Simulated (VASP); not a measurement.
# A vacancy on the Zr site in a supercell of ZrB2, part 2 of 2

Wanted: what a vacancy on the Zr site costs in ZrB2 and how the lattice relaxes round it. The start is a cell from a database of measured crystal structures.

VASP 6.6.1, plane waves and PAW; the level of theory is named at each step.

So far. Step 5 (Reference B): The run ended after 7 ionic steps, 0.023 eV below its first step, once forces and stress met EDIFFG = -0.02. Step 5 (Reference B): Energy at zero smearing: -84.39736 eV.

### 6. The defect cell (continued)

Relaxation path:

```
step  energy less that of the first step (eV)  largest force (eV/Å)
   1                                   0.0000                0.4200
   2                                  -0.0399                0.1491
   3                                  -0.0491                0.0939
   4                                  -0.0546                0.0340
   5                                  -0.0550                0.0300
   6                                  -0.0550                0.0310
   7                                  -0.0555                0.0126
```

The atoms that moved most (Å):

```
atom      dx      dy      dz  length
 Zr5  -0.014  -0.024   0.000   0.028
 Zr9   0.014   0.024   0.000   0.028
 Zr2   0.016  -0.021   0.000   0.026
Zr10  -0.016   0.021   0.000   0.026
 Zr3  -0.026   0.003   0.000   0.026
Zr11   0.026  -0.003   0.000   0.026
 B20   0.008   0.017  -0.007   0.020
 B24  -0.008  -0.017   0.007   0.020
```

The relaxed structure:

```xyz
35
Lattice="-4.7377 2.7353 3.5056 4.7377 -2.7353 3.5056 4.7377 8.2060 -10.5167" Properties=species:S:1:pos:R:3 pbc="T T T"
Zr    0.0000    0.0000    3.5056
Zr   -1.5636    2.7148    0.0000
Zr    3.1329    0.0033    0.0000
Zr    1.5736    2.7255   -3.5056
Zr    1.5655    2.7115    0.0000
Zr    0.0000    5.4707   -3.5056
Zr    4.7377    2.7353   -3.5056
Zr    3.1642    5.4805   -7.0111
Zr    3.1723    5.4945   -3.5056
Zr    1.5636    8.2265   -7.0111
Zr    6.3426    5.4674   -7.0111
B     1.5681    0.8963    1.7601
B    -3.1696    3.6316    1.7454
B    -0.0037    3.6379    1.7612
B    -0.0037    3.6379   -1.7612
B     3.1581    3.6473   -1.7528
B    -1.5796    6.3826   -1.7528
B     1.5854    6.3903   -1.7443
B     1.5854    6.3903   -5.2668
B     4.7456    6.3998   -5.2657
B     0.0079    9.1351   -5.2510
B    -1.5773    0.9106    5.2496
B    -1.5773    0.9106    1.7615
B    -0.0079    1.8062    1.7601
B     4.7299   -0.9292    1.7454
B     3.1523    1.8157   -1.7612
B     3.1523    1.8157    1.7612
B     1.5796    4.5587   -1.7528
B     6.3173    1.8233   -1.7528
B     4.7415    4.5681   -5.2668
B     4.7415    4.5681   -1.7443
B     3.1696    7.3097   -5.2657
B     7.9073    4.5744   -5.2510
B     1.5773   -0.9106    1.7615
B     1.5773   -0.9106    5.2496
```

Numbers from this step:

| Item | Value |
| --- | --- |
| electronic cycles | 64 |
| electrons | 204 |
| free energy (TOTEN) | -301.3717 eV |
| energy at zero smearing | -301.3732 eV |
| Fermi energy | 9.295 eV |
| labelled metallic, from the levels on this mesh | yes |

Valence density in the ac plane at fractional y = 0.000, through the centre, with atoms of Zr and B within 0.45 Å of it. It is the smooth field of the valence electrons, not physical close to the nuclei.

Ten even steps from '0' (0.0 e/Å³) to '9' (5.2 e/Å³), each cell a mean:
```
000001111100000000
000011100000000000
001110001332000000
111100037983000011
100000147741001111
000000011100011100
332000000001110001
973000111111100038
741001111100000148
100011100000000011
001110001332000000
111100037973000011
100000158741001111
000000012100011100
331000000001110001
973000011111100037
741001111100000158
100011100000000012
001110001331000000
111100138972000011
000000158741001111
000000012100011100
000000000001110000
000000011111100000
```
Columns run along a (6.5 Å), rows up along c (14.2 Å). Atoms in or near the plane, at fractional coordinates: Zr at (0.50, 0.17), Zr at (0.00, 0.33), Zr at (0.50, 0.50), Zr at (0.00, 0.67), Zr at (0.50, 0.83), B at (0.91, 0.16), B at (0.41, 0.33), B at (0.92, 0.50), B at (0.42, 0.67), B at (0.92, 0.84), B at (0.42, 0.00), B at (0.08, 0.16), B at (0.58, 0.33), B at (0.08, 0.50) and more.

The run ended after 7 ionic steps, 0.056 eV below its first step, once the forces on the free atoms met EDIFFG = -0.03.

The 12 first neighbours (B) lie 2.53 Å from the site in the perfect crystal and 2.53 Å on average after the relaxation (-0.1 %).

### 7. Formation energies

This step: point defect, PBEsol; plane waves and PAW (VASP 6.6.1).

No new run; the numbers come from the runs before.

This step gave:

- formation energy of the neutral defect: 6.271 eV
- host formation enthalpy: -1.082 eV/atom

Formation energy:

```
formation energy (eV)  largest move (Å)
                6.271           0.02755
```

E_f is E(defect cell) less E(perfect cell), corrected for the atoms exchanged with their references.

References, in eV an atom: Zr -9.083 (crystal P6_3/mmc) and B -7.033 (crystal R-3m). They were run at the supercell's cutoff and functional, without U, and count both elements from their own phases.

### 8. Defect, other settings

This step: PBEsol; plane waves and PAW (Zr_sv, B) (VASP 6.6.1).

The run is repeated with some settings moved, to see what they change.

The input, INCAR:

```
SYSTEM = Zr11B24
PREC = Normal
ENCUT = 700
EDIFF = 1E-05
NELM = 120
ISMEAR = 1
SIGMA = 0.2
LREAL = Auto
ALGO = Fast
GGA = PS
NBANDS = 126
LASPH = .TRUE.
LORBIT = 11
LWAVE = .FALSE.
LCHARG = .FALSE.
KPAR = 4
ISYM = 0
IMIX = 1
AMIX = 0.1
```

The input, POSCAR:

```
Zr11B24
1.0
   -4.7377235520      2.7353259681      3.5055545539
    4.7377235520     -2.7353259681      3.5055545539
    4.7377235520      8.2059779043    -10.5166636617
Zr B
11 24
Direct
    0.5000000000      0.5000000000      0.0000000000
    0.4962427087      0.0005979264      0.1656135484
    0.0005979264      0.4962427087      0.1656135484
    0.9981989705      0.9981989705      0.3321326436
    0.4956392794      0.4956392794      0.3304261829
    0.5000000000      0.0000000000      0.5000000000
    0.0000000000      0.5000000000      0.5000000000
    0.0018010295      0.0018010295      0.6678673564
    0.5043607206      0.5043607206      0.6695738171
    0.5037572913      0.9994020736      0.8343864516
    0.9994020736      0.5037572913      0.8343864516
    0.4148840615      0.5812052215      0.1646639524
    0.9127866256      0.0791077856      0.1646639524
    0.9161816135      0.5831017033      0.3322911733
    0.4137718266      0.0806919164      0.3322911733
    0.4167060265      0.5832939735      0.5000000000
    0.9167060265      0.0832939735      0.5000000000
    0.9193080836      0.5862281734      0.6677088267
    0.4168982967      0.0838183865      0.6677088267
    0.4187947785      0.5851159385      0.8353360476
    0.9208922144      0.0872133744      0.8353360476
    0.9152134595      0.5822959483      0.0000000000
    0.4177040517      0.0847865405      0.0000000000
    0.5812052215      0.4148840615      0.1646639524
    0.0791077856      0.9127866256      0.1646639524
    0.0806919164      0.4137718266      0.3322911733
    0.5831017033      0.9161816135      0.3322911733
    0.5832939735      0.4167060265      0.5000000000
    0.0832939735      0.9167060265      0.5000000000
    0.0838183865      0.4168982967      0.6677088267
    0.5862281734      0.9193080836      0.6677088267
    0.5851159385      0.4187947785      0.8353360476
    0.0872133744      0.9208922144      0.8353360476
    0.0847865405      0.4177040517      0.0000000000
    0.5822959483      0.9152134595      0.0000000000
```

The input, KPOINTS:

```
Automatic mesh
0
Monkhorst-Pack
5 5 5
0 0 0
```

Potentials, in the order of the species: Zr_sv and B (PBE family, release 64).

Launch:

```sh
mpirun -np 4 vasp_std
```

It took 16 min on 4 MPI ranks of Intel Xeon Platinum 8375C at 2.90GHz (Ice Lake), shared host.

The run was stopped at its time limit, so it gives no result of its own.

### 9. Results

```yaml
formation_energy_at_charge_0: 6.271 eV
host_formation_enthalpy: -1.08 eV/atom
```

What this shows: A vacancy on the Zr site costs 6.27 eV, with every exchanged atom at the energy of its element. The 12 first neighbours (B) lie 2.53 Å from the site in the perfect crystal and 2.53 Å on average after the relaxation (-0.1 %). With metallic smearing the value can move by tenths of an eV with the k mesh. The supercell of 36 atoms is small, so interactions between images remain.

[Lines on the potential files, build, host, timing and source positions are cut from VASP's logs without a mark.]

[Logs are printed without paths, hosts, clocks, repeated set-up lines and the standing remarks that a program may print on its own settings, such as how far it seeks lower states.]

[Hosts, paths, dates, database ids (printed as entryN), source tags and the programs' standing remarks are cut or masked in the printed files.]

[In band tables of VASP the shares of atoms and orbitals are scaled to a sum of 1 inside the atoms' spheres.]

[Runs that stopped without an error message from VASP are left out.]
